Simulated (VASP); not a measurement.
# Sr16Cl31 (a cell with a defect) in VASP: notebook

The runs below take Sr16Cl31 (a cell with a defect) through single point, with LDA.

All numbers are computed with VASP 6.6.1; they aren't measurements. Logs are shortened: lines on timing, memory, paths and dates and some standing lists are left out, and cuts for length are marked.

## Step 1: The cell of the first run

The cell holds a defect, 47 atoms: a = 11.781 Å, b = 11.781 Å, c = 11.781 Å, α = 109.47°, β = 109.47°, γ = 109.47°.

## Step 2: Single point, LDA

Contents of INCAR:

```
PREC     = Accurate       # precision mode
ENCUT    = 520            # plane-wave cutoff, eV
EDIFF    = 1E-7           # SCF threshold, eV
ISMEAR   = -1             # smearing method
SIGMA    = 0.01           # smearing width, eV
LREAL    = Auto         
LASPH    = True           # aspherical terms in the spheres
NELM     = 80             # most SCF steps
ALGO     = Normal         # electronic algorithm
ISIF     = 2              # what is computed and relaxed
LWAVE    = False          # write WAVECAR
LCHARG   = False          # write CHGCAR
GGA      = CA             # functional
NBANDS   = 218            # bands
NELECT   = 376.0
```

Contents of KPOINTS:

```
regular mesh
0
Gamma
  1 1 1
```

Contents of POSCAR:

```
Sr16Cl31
1.0
   -6.8019177600      6.8019177600      6.8019177600
    6.8019177600     -6.8019177600      6.8019177600
    6.8019177600      6.8019177600     -6.8019177600
Sr Cl
16 31
Direct
    0.0040713446      0.0048970418      0.0052685049
    0.0040770677      0.2555733351      0.7546205326
   -0.0057777331      0.4999497136      0.5003559924
   -0.0057499710      0.7506676288      0.2496871485
    0.2547454890      0.0048719277      0.7545940572
    0.2485045928      0.2493041846      0.4941100283
    0.2269397127      0.4999783429      0.2496967226
    0.2484664764      0.7443577817     -0.0010039094
    0.4991579995     -0.0049460074      0.5003627931
    0.4991519874      0.2277161327      0.2496516210
    0.4991826244      0.4999743932     -0.0224944232
    0.4991399780      0.7506168544      0.7447468708
    0.7498562663     -0.0049533611      0.2496809592
    0.7435569432      0.2492852080     -0.0009992742
    0.7498234291      0.4999693819      0.7447516779
    0.7713731983      0.7721962942      0.5218914750
   -0.0008052425      0.0000092005      0.2496863801
   -0.0063376131      0.2520287344      0.0017417146
   -0.0008773420      0.4999524820      0.7496747912
    0.0046713223      0.7575189026      0.5072408304
    0.2511830754     -0.0055508231      0.0016969131
    0.2512195367      0.2520287261      0.7442243620
    0.2416057756      0.4999620532      0.4976365460
    0.2415938288      0.7479319502      0.2496927656
    0.4991354151     -0.0000687970      0.7496650302
    0.4991756041      0.2424202023      0.4976284495
    0.4991715144      0.7479185990     -0.0078636389
    0.7567085699      0.0055021344      0.5072367360
    0.7471284122      0.2423923674      0.2496863254
    0.7471374455      0.4999932906     -0.0078546581
    0.7566915810      0.7574943050      0.7551629183
    0.0141832144      0.0150118733      0.7647146724
   -0.0008080561      0.2499765844      0.4997166643
   -0.0159025040      0.4999699819      0.2496883663
   -0.0008428842      0.7499835479     -0.0003220450
    0.2491658721     -0.0000034837      0.4997008484
    0.2687131630      0.2695112105      0.2496800769
    0.2687022278      0.4999982582      0.0192350827
    0.2491466551      0.7499348533      0.7496828758
    0.4991446455     -0.0151103734      0.2496615872
    0.4991959516      0.2694665987      0.0191930306
    0.4991586994      0.4999550364      0.7346640367
    0.4991586345      0.7304564388      0.4801599524
    0.7491500242     -0.0000497976     -0.0003456095
    0.7491449814      0.2499661240      0.7497012852
    0.7295954719      0.4999549716      0.4800953938
    0.7296942274      0.7305008368      0.2497022356
```

Potentials or basis: VASP PAW LDA potentials, release 64 (Sr_sv, Cl).

Run with:

```
> cat potpaw_LDA.64/Sr_sv/POTCAR potpaw_LDA.64/Cl/POTCAR > POTCAR
> mpirun -np 1 vasp_gam > vasp.out
```

OUTCAR:

```text
PREC = Accurate
   ENCUT = 520
   EDIFF = 1E-7
   ISMEAR = -1
   LREAL = Auto
   LASPH = True
   NELM = 80
   ISIF = 2
   GGA = CA
   NELECT = 376.0

 ion  position               nearest neighbor table
   1  0.004  0.005  0.005-  32 2.92  17 2.92  31 2.93  44 2.96  35 2.96  18 2.97  21 2.97  37 3.05
                            16 4.65   6 4.70   7 4.77  10 4.77  13 4.80   4 4.80   2 4.82   5 4.82
   2  0.004  0.256  0.755-  32 2.92  19 2.92  28 2.93  33 2.96  45 2.96  18 2.97  22 2.97  38 3.05
                            16 4.65   8 4.70   7 4.77  11 4.77   3 4.80  15 4.80   1 4.82   5 4.82
   3  0.994  0.500  0.500-  34 2.92  19 2.92  23 2.93  39 2.96  33 2.96  29 2.97  20 2.97  46 3.05
                             7 4.65  15 4.70  10 4.77  16 4.77   8 4.80   2 4.80  14 4.82   4 4.82
   4  0.994  0.751  0.250-  34 2.92  17 2.92  24 2.92  35 2.96  36 2.96  30 2.97  20 2.97  47 3.05
                             7 4.65  13 4.70  11 4.77  16 4.77   6 4.80   1 4.80  14 4.82   3 4.82
   5  0.255  0.005  0.755-  32 2.92  25 2.92  20 2.92  36 2.96  39 2.96  21 2.97  22 2.97  41 3.05
                            16 4.65  14 4.70  10 4.77  11 4.77   9 4.80  12 4.80   1 4.82   2 4.82
   6  0.249  0.249  0.494-  42 2.92  17 2.92  22 2.93  36 2.96  33 2.96  23 2.97  26 2.97  37 3.05
                            11 4.65   1 4.70   7 4.77  10 4.77   4 4.80  13 4.80  12 4.82  15 4.82
   7  0.227  0.500  0.250-  34 2.86  23 2.87  18 2.87  24 2.87  43 2.92  38 2.92  37 2.92   3 4.65
                             4 4.65  14 4.65  12 4.77   9 4.77   2 4.77   8 4.77   1 4.77   6 4.77
   8  0.248  0.744  0.999-  40 2.92  19 2.92  21 2.93  39 2.96  35 2.96  24 2.97  27 2.97  38 3.05
                            10 4.65   2 4.70   7 4.77  11 4.77   3 4.80  15 4.80   9 4.82  13 4.82
   9  0.499  0.995  0.500-  40 2.92  25 2.92  26 2.93  45 2.96  36 2.96  28 2.97  24 2.97  43 3.05
[... 44 lines left out ...]
  46  0.730  0.500  0.480-  10 2.92  16 2.92   3 3.05  15 3.05
  47  0.730  0.731  0.250-  16 2.92  11 2.92  13 3.05   4 3.05

  LATTYP: Found a body centered cubic cell.
 ALAT       =    13.6038355200

  Lattice vectors:

 A1 = (  -6.8019177600,   6.8019177600,   6.8019177600)
 A2 = (   6.8019177600,  -6.8019177600,   6.8019177600)
 A3 = (   6.8019177600,   6.8019177600,  -6.8019177600)

Analysis of symmetry for initial positions (statically):
=====================================================================
 Subroutine PRICEL returns:
 Original cell was already a primitive cell.

 Routine SETGRP: Setting up the symmetry group for a
 body centered cubic supercell.

 Subroutine GETGRP returns: Found  1 space group operations
 (whereof  1 operations were pure point group operations)
 out of a pool of 48 trial point group operations.

The static configuration has the point symmetry C_1 .

Analysis of symmetry for dynamics (positions and initial velocities):
=====================================================================
[... 190 lines left out ...]
   EFERMI =   0.00;   METHOD = LEGACY
   ISMEAR =    -1;   SIGMA  =   0.01  broadening in eV -4-tet -1-fermi 0-gaus
   EFERMI_NEDOS =   21; number of points for ismear=-14 and -15
   IALGO  =     38    algorithm
   IMIX   =      4    mixing-type and parameters
     AMIX     =   0.40;   BMIX     =  1.00
     AMIX_MAG =   1.60;   BMIX_MAG =  1.00
  volume/ion in A,a.u.               =      26.78       180.74
  Fermi-wavevector in a.u.,A,eV,Ry     =   1.094341  2.068005 16.294100  1.197583
  Thomas-Fermi vector in A             =   2.230644
   LORBIT       =      0    0 simple, 1 ext, 2 COOP (PROOUT), +10 PAW based schemes
   GGA     = CA    functional components
   LHFCALC =     F    Hartree Fock is set to
   AEXX    =    0.0000 exact exchange contribution
   IVDW    =     0    specifies the selected vdW correction
   LEPSILON=     F    determine dielectric tensor
   LRPA    =     F    only Hartree local field effects (RPA)
 non-spin polarized calculation
  energy-cutoff  :      520.00
  volume of cell :     1258.79
 maximum number of plane-waves:     16907
 NGX is ok and might be reduce to    90
   NGX = 43   NGY = 43   NGZ = 43

 number of electron     376.0000002 magnetization

 Free energy of the ion-electron system (eV)
  ---------------------------------------------------
  ext. energy  EPLUGINS =         0.00000000
  ---------------------------------------------------
  free energy    TOTEN  =      -223.14716658 eV

  energy without entropy =     -223.14716658  energy(sigma->0) =     -223.14716658

 E-fermi :   0.6021     XC(G=0):  -9.0034

 val. band max:        0.3295464738   @ k =   0.0000   0.0000   0.0000
 cond. band min:       5.1614144143   @ k =   0.0000   0.0000   0.0000
 fundamental gap:      4.8318679406
 Fermi energy:         0.6021069036

 k-point     1 :       0.0000    0.0000    0.0000
  band No.  band energies     occupation
      1     -32.0912      2.00000
      2     -32.0868      2.00000
      3     -32.0867      2.00000
      4     -32.0866      2.00000
      5     -32.0865      2.00000
      6     -32.0865      2.00000
[... 192 lines left out ...]
    199       6.2893      0.00000
    200       6.2893      0.00000
 [bands above 200 left out]

------------------------ aborting loop because EDIFF is reached ----------------------------------------

  FORCE on cell =-STRESS in cart. coord.  units (eV):
  Direction    XX          YY          ZZ          XY          YZ          ZX
  --------------------------------------------------------------------------------------
  -------------------------------------------------------------------------------------
  Total       -5.7109346     -5.7164591     -5.7122310      0.0017512     -0.0005757      0.0002356
  in kB       -7.2688156     -7.2758471     -7.2704656      0.0022289     -0.0007327      0.0002999
  external PRESSURE =      -7.2717094 kB  Pullay stress =       0.0000000 kB

 VOLUME and BASIS-vectors are now :
 -----------------------------------------------------------------------------
  energy-cutoff  :      520.00
  volume of cell :     1258.79
      direct lattice vectors                 reciprocal lattice vectors
    -6.801917760  6.801917760  6.801917760     0.000000000  0.073508681  0.073508681
     6.801917760 -6.801917760  6.801917760     0.073508681  0.000000000  0.073508681
     6.801917760  6.801917760 -6.801917760     0.073508681  0.073508681  0.000000000

 POSITION                                       TOTAL-FORCE (eV/Angst)
 -----------------------------------------------------------------------------------
      0.04145      0.03022      0.02517         0.004296      0.004752      0.002180
      6.84352      3.42221     -3.36675         0.005075      0.002218      0.004691
      0.04138      6.76538      6.75985         0.004679     -0.002943     -0.004274
      0.04152      3.35518     10.17043         0.004710     -0.004519     -0.002821
      3.43307      6.83231     -3.36679         0.002894      0.005180      0.005132
      3.36633      3.35546      0.02516        -0.005204     -0.005297      0.002243
[... 39 lines left out ...]
      1.70357      4.82757      5.09773         0.000114     -0.000008      0.000250
      1.70394      1.69297      8.23367         0.000064     -0.000189     -0.001799
 -----------------------------------------------------------------------------------
    total drift:                                0.002664     -0.003815     -0.002382

  FREE ENERGIE OF THE ION-ELECTRON SYSTEM (eV)
  ---------------------------------------------------
  free  energy   TOTEN  =      -223.1471665798 eV

  energy  without entropy=     -223.1471665798  energy(sigma->0) =     -223.14716658
```

Run time: 12 min. Hardware: 1 thread of Intel Xeon Platinum 8259CL at 2.50GHz (Skylake/Cascade Lake), shared host; peak memory 0.88 GiB.

What came out:

| Property | Result |
| --- | --- |
| Free energy | -223.1472 eV |
| Largest force | 0.008 eV/Å |

Forces in eV/Å, atoms in the order of the input:
```
Sr   0.004  0.005  0.002
Sr   0.005  0.002  0.005
Sr   0.005 -0.003 -0.004
Sr   0.005 -0.005 -0.003
Sr   0.003  0.005  0.005
Sr  -0.005 -0.005  0.002
Sr  -0.002  0.001  0.002
Sr  -0.004  0.002 -0.005
Sr  -0.002  0.005 -0.005
Sr   0.002 -0.002  0.001
Sr   0.001  0.002 -0.001
Sr  -0.002 -0.005  0.005
Sr  -0.005  0.005 -0.003
Sr   0.003 -0.005 -0.005
Sr  -0.005 -0.003  0.005
Sr  -0.001 -0.002 -0.002
Cl   0.000  0.000  0.000
Cl  -0.005 -0.002 -0.002
Cl   0.000  0.000  0.000
Cl  -0.004  0.003  0.003
Cl  -0.002 -0.005 -0.002
Cl  -0.003 -0.003 -0.004
Cl   0.003  0.004 -0.003
Cl   0.002 -0.002  0.005
Cl   0.000  0.000  0.000
Cl   0.004  0.002 -0.002
Cl   0.005 -0.003  0.003
Cl   0.002 -0.005  0.002
Cl  -0.002  0.003  0.004
Cl  -0.002  0.005  0.002
Cl   0.002  0.002 -0.004
Cl   0.002  0.002  0.002
Cl   0.000  0.000  0.000
Cl   0.001 -0.002 -0.001
Cl   0.000  0.000  0.000
Cl   0.000  0.000 -0.001
Cl   0.000  0.000  0.001
Cl   0.000  0.002  0.000
Cl   0.000  0.000  0.000
Cl  -0.002  0.002 -0.002
Cl   0.002  0.000  0.000
Cl  -0.002 -0.002  0.002
Cl  -0.002  0.000  0.000
Cl   0.001  0.000 -0.001
Cl  -0.001  0.000  0.000
Cl   0.000  0.000  0.000
Cl   0.000  0.000 -0.002
```

Caveat: the k points lie up to 0.65 Å⁻¹ apart; the cell carries a net charge on a neutralising background, which shifts energy and pressure; the cell is charged against a uniform background, so pressure and absolute levels hang on convention.

(Part 1 of 2 ends here.)
